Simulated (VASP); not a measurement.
# K8Mg8HF24 (a cell with a defect) in VASP: single point with r2SCAN

Aim: the single point of K8Mg8HF24 (a cell with a defect) with r2SCAN.

Everything below comes from runs of VASP 6.6.1. Logs are shortened: lines on timing, memory, paths and dates and some standing lists are left out, and cuts for length are marked.

## (1) The cell of the first run

The cell holds a defect, 41 atoms: a = 7.962 Å, b = 7.962 Å, c = 7.962 Å, α = 90.00°, β = 90.00°, γ = 90.00°.

## (2) Single point, r2SCAN

POSCAR reads:

```
K8Mg8HF24
1.0
    7.9616587200      0.0000000000      0.0000000000
    0.0000000000      7.9616587200      0.0000000000
    0.0000000000      0.0000000000      7.9616587200
K Mg F H
8 8 24 1
Direct
    0.2790753000      0.2567624700      0.2782074900
    0.2598935600      0.2507471200      0.7425186200
    0.2567009600      0.7486418100      0.2558364400
    0.2553147500      0.7474166000      0.7446995800
    0.7434061300      0.2507209600      0.2589968600
    0.7452470400      0.2488930000      0.7443203000
    0.7456419500      0.7474488100      0.2543431300
    0.7460221000      0.7466912900      0.7451191700
   -0.0081902300     -0.0264043500     -0.0090855100
    0.0024865300      0.0010112100      0.4964555800
    0.0021659900      0.5089669900      0.0012590300
    0.0029787100      0.4985115500      0.5003646900
    0.4972791300      0.0010058400      0.0015930300
    0.5032120300     -0.0024023100      0.5023057400
    0.5012578500      0.4984864700      0.0019628900
    0.5052142100      0.5024497600      0.5041474900
    0.0014521000      0.2448916600      0.0007112600
    0.0057313300      0.0254197400      0.2373845100
    0.2382283800      0.0255200200      0.0048399100
    0.0042911800      0.2491733200      0.5063629400
   -0.0006440300     -0.0063850700      0.7494747300
    0.2522205800     -0.0003631500      0.4992477500
    0.0113351100      0.7436337000      0.0102933500
    0.0050016700      0.4819410900      0.2477418200
    0.2486082900      0.4817837300      0.0040730000
    0.0028532000      0.7502065400      0.4887055100
    0.0023869500      0.4978248600      0.7542166000
    0.2540272900      0.5011829300      0.5031811600
    0.5073233700      0.2491537800      0.0032995400
    0.5000664400     -0.0003125100      0.2513250900
    0.7503383500     -0.0065157700     -0.0014543100
    0.5063653000      0.2500484900      0.5054775900
    0.4980437400     -0.0012500600      0.7522742700
    0.7531775100     -0.0012100100      0.4971589900
    0.4894742700      0.7501887600      0.0019431000
    0.5041318800      0.5011102300      0.2529798000
    0.7551501500      0.4978510300      0.0014499900
    0.5034630300      0.7499782500      0.5024038900
    0.5027495000      0.5006758100      0.7529539400
    0.7539669000      0.5006319500      0.5017958300
    0.0805271500      0.2031274300      1.0797304400
```

INCAR.step1 reads:

```
ALGO = Normal
EDIFF = 1E-4
ENCUT = 520
GGA = PE
ISMEAR = 0
LASPH = T
LCHARG = F
LREAL = Auto
LWAVE = T
NBANDS = 154
NELECT = 256.0
NELM = 80
PREC = Accurate
SIGMA = 0.01
```

INCAR.step2 reads:

```
ALGO = Normal
EDIFF = 1E-6
ENCUT = 520
ISIF = 2
ISMEAR = 0
ISTART = 1
LASPH = T
LCHARG = F
LMIXTAU = T
LREAL = Auto
LWAVE = F
METAGGA = R2SCAN
NBANDS = 154
NELECT = 256.0
NELM = 80
PREC = Accurate
SIGMA = 0.01
```

KPOINTS reads:

```
k-points
0
Gamma
  1 1 1
```

Potentials or basis: VASP PAW PBE potentials, release 64 (K_sv, Mg, F, H).

Run with:

```
$ cat potpaw_PBE.64/K_sv/POTCAR potpaw_PBE.64/Mg/POTCAR potpaw_PBE.64/F/POTCAR potpaw_PBE.64/H/POTCAR > POTCAR
$ cp INCAR.step1 INCAR
$ mpirun -np 1 vasp_gam > vasp.out
$ cp INCAR.step2 INCAR
$ mpirun -np 1 vasp_gam > vasp.out
```

OUTCAR:

```text
EDIFF = 1E-6
   ENCUT = 520
   ISIF = 2
   ISMEAR = 0
   ISTART = 1
   LASPH = T
   LREAL = Auto
   METAGGA = R2SCAN
   NELECT = 256.0
   NELM = 80
   PREC = Accurate

 ion  position               nearest neighbor table
   1  0.279  0.257  0.278-  41 2.28  32 2.56  28 2.65  36 2.65  30 2.71  22 2.71  25 2.83  24 2.83
                            20 2.84  29 2.85  16 3.21  14 3.26  12 3.42  15 3.42  13 3.47  10 3.47
   2  0.260  0.251  0.743-  32 2.72  19 2.76  28 2.76  33 2.76  20 2.77  39 2.78  25 2.78  22 2.78
                            27 2.84  16 3.38  14 3.39  13 3.43  12 3.43  15 3.44  10 3.46  11 3.56
   3  0.257  0.749  0.256-  35 2.74  26 2.74  23 2.76  38 2.78  22 2.78  30 2.78  28 2.79  36 2.79
                            14 3.41  16 3.42  13 3.44  10 3.44  12 3.44  15 3.44  11 3.44   9 3.48
   4  0.255  0.747  0.745-  28 2.75  38 2.76  35 2.77  33 2.78  39 2.78  22 2.80  21 2.83  27 2.83
                            16 3.38   9 3.39  14 3.40  12 3.43  11 3.44  15 3.46  13 3.46  10 3.47
   5  0.743  0.251  0.259-  32 2.72  36 2.76  18 2.76  34 2.76  29 2.77  40 2.78  24 2.78  30 2.78
                            37 2.84  16 3.38  14 3.39  10 3.43  15 3.43  12 3.44  13 3.46  11 3.56
   6  0.745  0.249  0.744-  32 2.69  40 2.78  39 2.78  29 2.80  34 2.80  20 2.80  33 2.80  27 2.85
                            37 2.85  16 3.37  14 3.38  15 3.45  12 3.45  10 3.46  13 3.46   9 3.54
   7  0.746  0.747  0.254-  36 2.75  38 2.76  26 2.77  34 2.78  40 2.78  30 2.80  31 2.83  37 2.83
                            16 3.38   9 3.39  14 3.40  15 3.43  11 3.44  12 3.46  10 3.46  13 3.47
   8  0.746  0.747  0.745-  38 2.73  39 2.76  40 2.76  33 2.82  34 2.82  31 2.82  21 2.82  37 2.85
                            27 2.85   9 3.30  16 3.34  14 3.39  15 3.45  12 3.45  11 3.45  10 3.49
   9  0.992  0.974  0.991-  23 1.84  21 1.93  31 1.93  19 2.01  18 2.01  41 2.08  17 2.16   8 3.30
                             7 3.39   4 3.39   3 3.48   6 3.54   5 3.65   2 3.65
  10  0.002  0.001  0.496-  20 1.98  34 1.99  22 1.99  26 2.00  21 2.02  18 2.07   5 3.43   3 3.44
                             7 3.46   6 3.46   2 3.46   1 3.47   4 3.47   8 3.49
  11  0.002  0.509  0.001-  23 1.87  37 1.97  27 1.97  25 1.97  24 1.97  17 2.10   7 3.44   4 3.44
                             3 3.44   8 3.45   6 3.56   2 3.56   5 3.56   1 3.71
  12  0.003  0.499  0.500-  40 1.98  20 1.99  28 2.00  26 2.01  24 2.02  27 2.02   1 3.42   4 3.43
                             2 3.43   3 3.44   5 3.44   8 3.45   6 3.45   7 3.46
  13  0.497  0.001  0.002-  29 1.98  33 1.99  30 1.99  35 2.00  31 2.02  19 2.07   2 3.43   3 3.44
                             4 3.46   6 3.46   5 3.46   1 3.47   7 3.47   8 3.49
  14  0.503  0.998  0.502-  38 1.97  34 1.99  33 1.99  30 2.00  22 2.00  32 2.01   1 3.26   6 3.38
                             8 3.39   5 3.39   2 3.39   4 3.40   7 3.40   3 3.41
  15  0.501  0.498  0.002-  39 1.98  29 1.99  36 2.00  35 2.01  25 2.02  37 2.02   1 3.42   7 3.43
                             5 3.43   3 3.44   2 3.44   8 3.45   6 3.45   4 3.46
  16  0.505  0.502  0.504-  38 1.97  40 1.98  39 1.98  36 2.00  28 2.00  32 2.01   1 3.21   8 3.34
                             6 3.37   5 3.38   7 3.38   4 3.38   2 3.38   3 3.42
  17  0.001  0.245  0.001-  41 0.95  11 2.10   9 2.16
  18  0.006  0.025  0.237-   9 2.01  10 2.07   5 2.76
  19  0.238  0.026  0.005-   9 2.01  13 2.07   2 2.76
  20  0.004  0.249  0.506-  10 1.98  12 1.99   2 2.77   6 2.80   1 2.84
  21  0.999  0.994  0.749-   9 1.93  10 2.02   8 2.82   4 2.83
  22  0.252  1.000  0.499-  10 1.99  14 2.00   1 2.71   3 2.78   2 2.78   4 2.80
  23  0.011  0.744  0.010-   9 1.84  11 1.87   3 2.76
  24  0.005  0.482  0.248-  11 1.97  12 2.02   5 2.78   1 2.83
  25  0.249  0.482  0.004-  11 1.97  15 2.02   2 2.78   1 2.83
  26  0.003  0.750  0.489-  10 2.00  12 2.01   3 2.74   7 2.77
  27  0.002  0.498  0.754-  11 1.97  12 2.02   4 2.83   2 2.84   8 2.85   6 2.85
  28  0.254  0.501  0.503-  12 2.00  16 2.00   1 2.65   4 2.75   2 2.76   3 2.79
  29  0.507  0.249  0.003-  13 1.98  15 1.99   5 2.77   6 2.80   1 2.85
  30  0.500  1.000  0.251-  13 1.99  14 2.00   1 2.71   3 2.78   5 2.78   7 2.80
  31  0.750  0.993  0.999-   9 1.93  13 2.02   8 2.82   7 2.83
  32  0.506  0.250  0.505-  16 2.01  14 2.01   1 2.56   6 2.69   2 2.72   5 2.72
  33  0.498  0.999  0.752-  13 1.99  14 1.99   2 2.76   4 2.78   6 2.80   8 2.82
  34  0.753  0.999  0.497-  10 1.99  14 1.99   5 2.76   7 2.78   6 2.80   8 2.82
  35  0.489  0.750  0.002-  13 2.00  15 2.01   3 2.74   4 2.77
  36  0.504  0.501  0.253-  15 2.00  16 2.00   1 2.65   7 2.75   5 2.76   3 2.79
  37  0.755  0.498  0.001-  11 1.97  15 2.02   7 2.83   5 2.84   8 2.85   6 2.85
  38  0.503  0.750  0.502-  16 1.97  14 1.97   8 2.73   7 2.76   4 2.76   3 2.78
  39  0.503  0.501  0.753-  16 1.98  15 1.98   8 2.76   2 2.78   4 2.78   6 2.78
  40  0.754  0.501  0.502-  16 1.98  12 1.98   8 2.76   5 2.78   7 2.78   6 2.78
  41  0.081  0.203  0.080-  17 0.95   9 2.08   1 2.28

  LATTYP: Found a simple cubic cell.
 ALAT       =     7.9616587200

  Lattice vectors:

 A1 = (   7.9616587200,   0.0000000000,   0.0000000000)
 A2 = (   0.0000000000,   7.9616587200,   0.0000000000)
 A3 = (   0.0000000000,   0.0000000000,   7.9616587200)

Analysis of symmetry for initial positions (statically):
=====================================================================
[... 145 lines left out ...]

  Length of vectors
     0.125601968  0.125601968  0.125601968

  Shift w.r.t. Gamma in fractional coordinates (k-lattice)
     0.000000000  0.000000000  0.000000000

 Subroutine IBZKPT returns following result:
 ===========================================

 Found      1 irreducible k-points:

 Following reciprocal coordinates:
            Coordinates               Weight
  0.000000  0.000000  0.000000      1.000000
   k-points           NKPTS =      1   k-points in BZ     NKDIM =      1   number of bands    NBANDS=    154
   number of dos      NEDOS =    301   number of ions     NIONS =     41
   total plane-waves  NPLWV = 216000
   dimension x,y,z NGX =    60 NGY =   60 NGZ =   60
   dimension x,y,z NGXF=   120 NGYF=  120 NGZF=  120
   ions per type =               8   8  24   1
   NGX,Y,Z   is equivalent  to a cutoff of  12.53, 12.53, 12.53 a.u.
   NGXF,Y,Z  is equivalent  to a cutoff of  25.06, 25.06, 25.06 a.u.
 SYSTEM =  unknown system
   PREC   = accura    normal or accurate (medium, high low for compatibility)
   ISTART =      1    job   : 0-new  1-cont  2-samecut
   ICHARG =      0    charge: 1-file 2-atom 10-const
   ISPIN  =      1    spin polarized calculation?
   LNONCOLLINEAR =      F non collinear calculations
   LSORBIT =      F    spin-orbit coupling
   LASPH  =      T    aspherical Exc in radial PAW
   ENCUT  =  520.0 eV  38.22 Ry    6.18 a.u.  14.80 14.80 14.80*2*pi/ulx,y,z
   NELM   =     80;   NELMIN=  2; NELMDL=  0     # of ELM steps
   EDIFF  = 0.1E-05   stopping-criterion for ELM
   LREAL  =      T    real-space projection
   EDIFFG = 0.1E-04   stopping-criterion for IOM
   NSW    =      0    number of steps for IOM
   IBRION =     -1    ionic relax: 0-MD 1-quasi-New 2-CG
   NFREE  =      0    steps in history (QN), initial steepest desc. (CG)
   ISIF   =      2    stress and relaxation
   ISYM   =      2    0-nonsym 1-usesym 2-fastsym
   POTIM  = 0.5000    time-step for ionic-motion
   TEBEG  =    0.0;   TEEND  =   0.0 temperature during run
   PSTRESS=    0.0 pullay stress
   NELECT =     256.0000    total number of electrons
   NUPDOWN=      -1.0000    fix difference up-down
   EMIN   =  10.00;   EMAX   =-10.00  energy-range for DOS
   EFERMI =   0.00;   METHOD = LEGACY
   ISMEAR =     0;   SIGMA  =   0.01  broadening in eV -4-tet -1-fermi 0-gaus
   EFERMI_NEDOS =   21; number of points for ismear=-14 and -15
   IALGO  =     38    algorithm
   IMIX   =      4    mixing-type and parameters
     AMIX     =   0.40;   BMIX     =  1.00
     AMIX_MAG =   1.60;   BMIX_MAG =  1.00
  volume/ion in A,a.u.               =      12.31        83.07
  Fermi-wavevector in a.u.,A,eV,Ry     =   1.305623  2.467270 23.193205  1.704652
  Thomas-Fermi vector in A             =   2.436480
   LORBIT       =      0    0 simple, 1 ext, 2 COOP (PROOUT), +10 PAW based schemes
   METAGGA = R2SCAN    functional components
   LHFCALC =     F    Hartree Fock is set to
   AEXX    =    0.0000 exact exchange contribution
   IVDW    =     0    specifies the selected vdW correction
   LEPSILON=     F    determine dielectric tensor
   LRPA    =     F    only Hartree local field effects (RPA)
 non-spin polarized calculation
 Gauss-broadening in eV      SIGMA  =   0.01
  energy-cutoff  :      520.00
  volume of cell :      504.67
 maximum number of plane-waves:      6807
 NGX is ok and might be reduce to    60
   NGX = 29   NGY = 29   NGZ = 29

 number of electron     255.9999961 magnetization

 Free energy of the ion-electron system (eV)
  ---------------------------------------------------
  ext. energy  EPLUGINS =         0.00000000
  ---------------------------------------------------
  free energy    TOTEN  =      -302.41295148 eV

  energy without entropy =     -302.41295148  energy(sigma->0) =     -302.41295148

 E-fermi :  -1.9625     XC(G=0): -10.2157

 val. band max:       -2.0363337470   @ k =   0.0000   0.0000   0.0000
 cond. band min:       5.6706950166   @ k =   0.0000   0.0000   0.0000
 fundamental gap:      7.7070287636
 Fermi energy:        -1.9625453371

 k-point     1 :       0.0000    0.0000    0.0000
  band No.  band energies     occupation
      1     -28.7924      2.00000
      2     -28.6132      2.00000
      3     -28.5899      2.00000
      4     -28.5813      2.00000
      5     -28.5662      2.00000
      6     -28.5345      2.00000
[... 132 lines left out ...]
    139       9.3391      0.00000
    140       9.4279      0.00000
 [bands above 140 left out]

------------------------ aborting loop because EDIFF is reached ----------------------------------------

  FORCE on cell =-STRESS in cart. coord.  units (eV):
  Direction    XX          YY          ZZ          XY          YZ          ZX
  --------------------------------------------------------------------------------------
  -------------------------------------------------------------------------------------
  Total       -5.7336693     -1.7411832     -5.7168948      1.0977812      1.0803724      1.7253734
  in kB      -18.2025633     -5.5276990    -18.1493095      3.4851035      3.4298364      5.4775079
  external PRESSURE =     -13.9598573 kB  Pullay stress =       0.0000000 kB

 VOLUME and BASIS-vectors are now :
 -----------------------------------------------------------------------------
  energy-cutoff  :      520.00
  volume of cell :      504.67
      direct lattice vectors                 reciprocal lattice vectors
     7.961658720  0.000000000  0.000000000     0.125601968  0.000000000  0.000000000
     0.000000000  7.961658720  0.000000000     0.000000000  0.125601968  0.000000000
     0.000000000  0.000000000  7.961658720     0.000000000  0.000000000  0.125601968

 POSITION                                       TOTAL-FORCE (eV/Angst)
 -----------------------------------------------------------------------------------
      2.22190      2.04426      2.21499        -0.003431      0.003593     -0.004910
      2.06918      1.99636      5.91168        -0.006000      0.006026     -0.003630
      2.04377      5.96043      2.03688        -0.003669     -0.006320     -0.009939
      2.03273      5.95068      5.92904        -0.006206      0.003508      0.003182
      5.91875      1.99615      2.06204         0.000273      0.005783     -0.009061
      5.93340      1.98160      5.92602         0.002479     -0.002784      0.002773
[... 33 lines left out ...]
      6.00283      3.98586      3.99513         0.000763      0.000753     -0.000011
      0.64113      1.61723      0.63479         0.186473     -0.109859      0.185303
 -----------------------------------------------------------------------------------
    total drift:                                0.003324     -0.007339      0.033434

  FREE ENERGIE OF THE ION-ELECTRON SYSTEM (eV)
  ---------------------------------------------------
  free  energy   TOTEN  =      -302.4129514820 eV

  energy  without entropy=     -302.4129514820  energy(sigma->0) =     -302.41295148
```

Run time: 7.9 min. Hardware: 1 thread of Intel Xeon Platinum 8375C at 2.90GHz (Ice Lake), shared host; peak memory 0.55 GiB.

What came out:

* Free energy: -302.4130 eV
* Largest force: 0.285 eV/Å

Forces in eV/Å, atoms in the order of the input:
```
K   -0.003  0.004 -0.005
K   -0.006  0.006 -0.004
K   -0.004 -0.006 -0.010
K   -0.006  0.004  0.003
K    0.000  0.006 -0.009
K    0.002 -0.003  0.003
K   -0.006 -0.002  0.003
K    0.000  0.001 -0.008
Mg  -0.011 -0.006 -0.009
Mg   0.008  0.006  0.011
Mg  -0.008 -0.005 -0.009
Mg   0.002 -0.010  0.008
Mg   0.012  0.006  0.008
Mg   0.007 -0.013  0.010
Mg   0.009 -0.011  0.006
Mg  -0.004  0.012  0.003
F   -0.166  0.116 -0.169
F    0.006  0.003 -0.011
F   -0.010  0.004  0.004
F    0.002 -0.005 -0.010
F    0.003  0.000 -0.005
F    0.001  0.000 -0.003
F   -0.004 -0.004 -0.003
F    0.001  0.002 -0.008
F   -0.003  0.000  0.000
F    0.001  0.001 -0.002
F    0.002  0.000  0.002
F   -0.002  0.003 -0.001
F   -0.007 -0.005 -0.001
F   -0.002 -0.001  0.005
F   -0.007  0.000  0.003
F    0.001  0.000  0.000
F   -0.001  0.000  0.007
F    0.007 -0.001 -0.005
F    0.002  0.003 -0.002
F   -0.001  0.002  0.005
F   -0.001  0.000  0.001
F   -0.002  0.001  0.001
F   -0.001  0.001  0.004
F    0.001  0.001  0.000
H    0.186 -0.110  0.185
```

Caveat: the k points lie up to 0.79 Å⁻¹ apart; the cell carries a net charge on a neutralising background, which shifts energy and pressure; the cell is charged against a uniform background, so pressure and absolute levels hang on convention; the PAW data sets were made with another functional, which shifts forces and pressure a little.
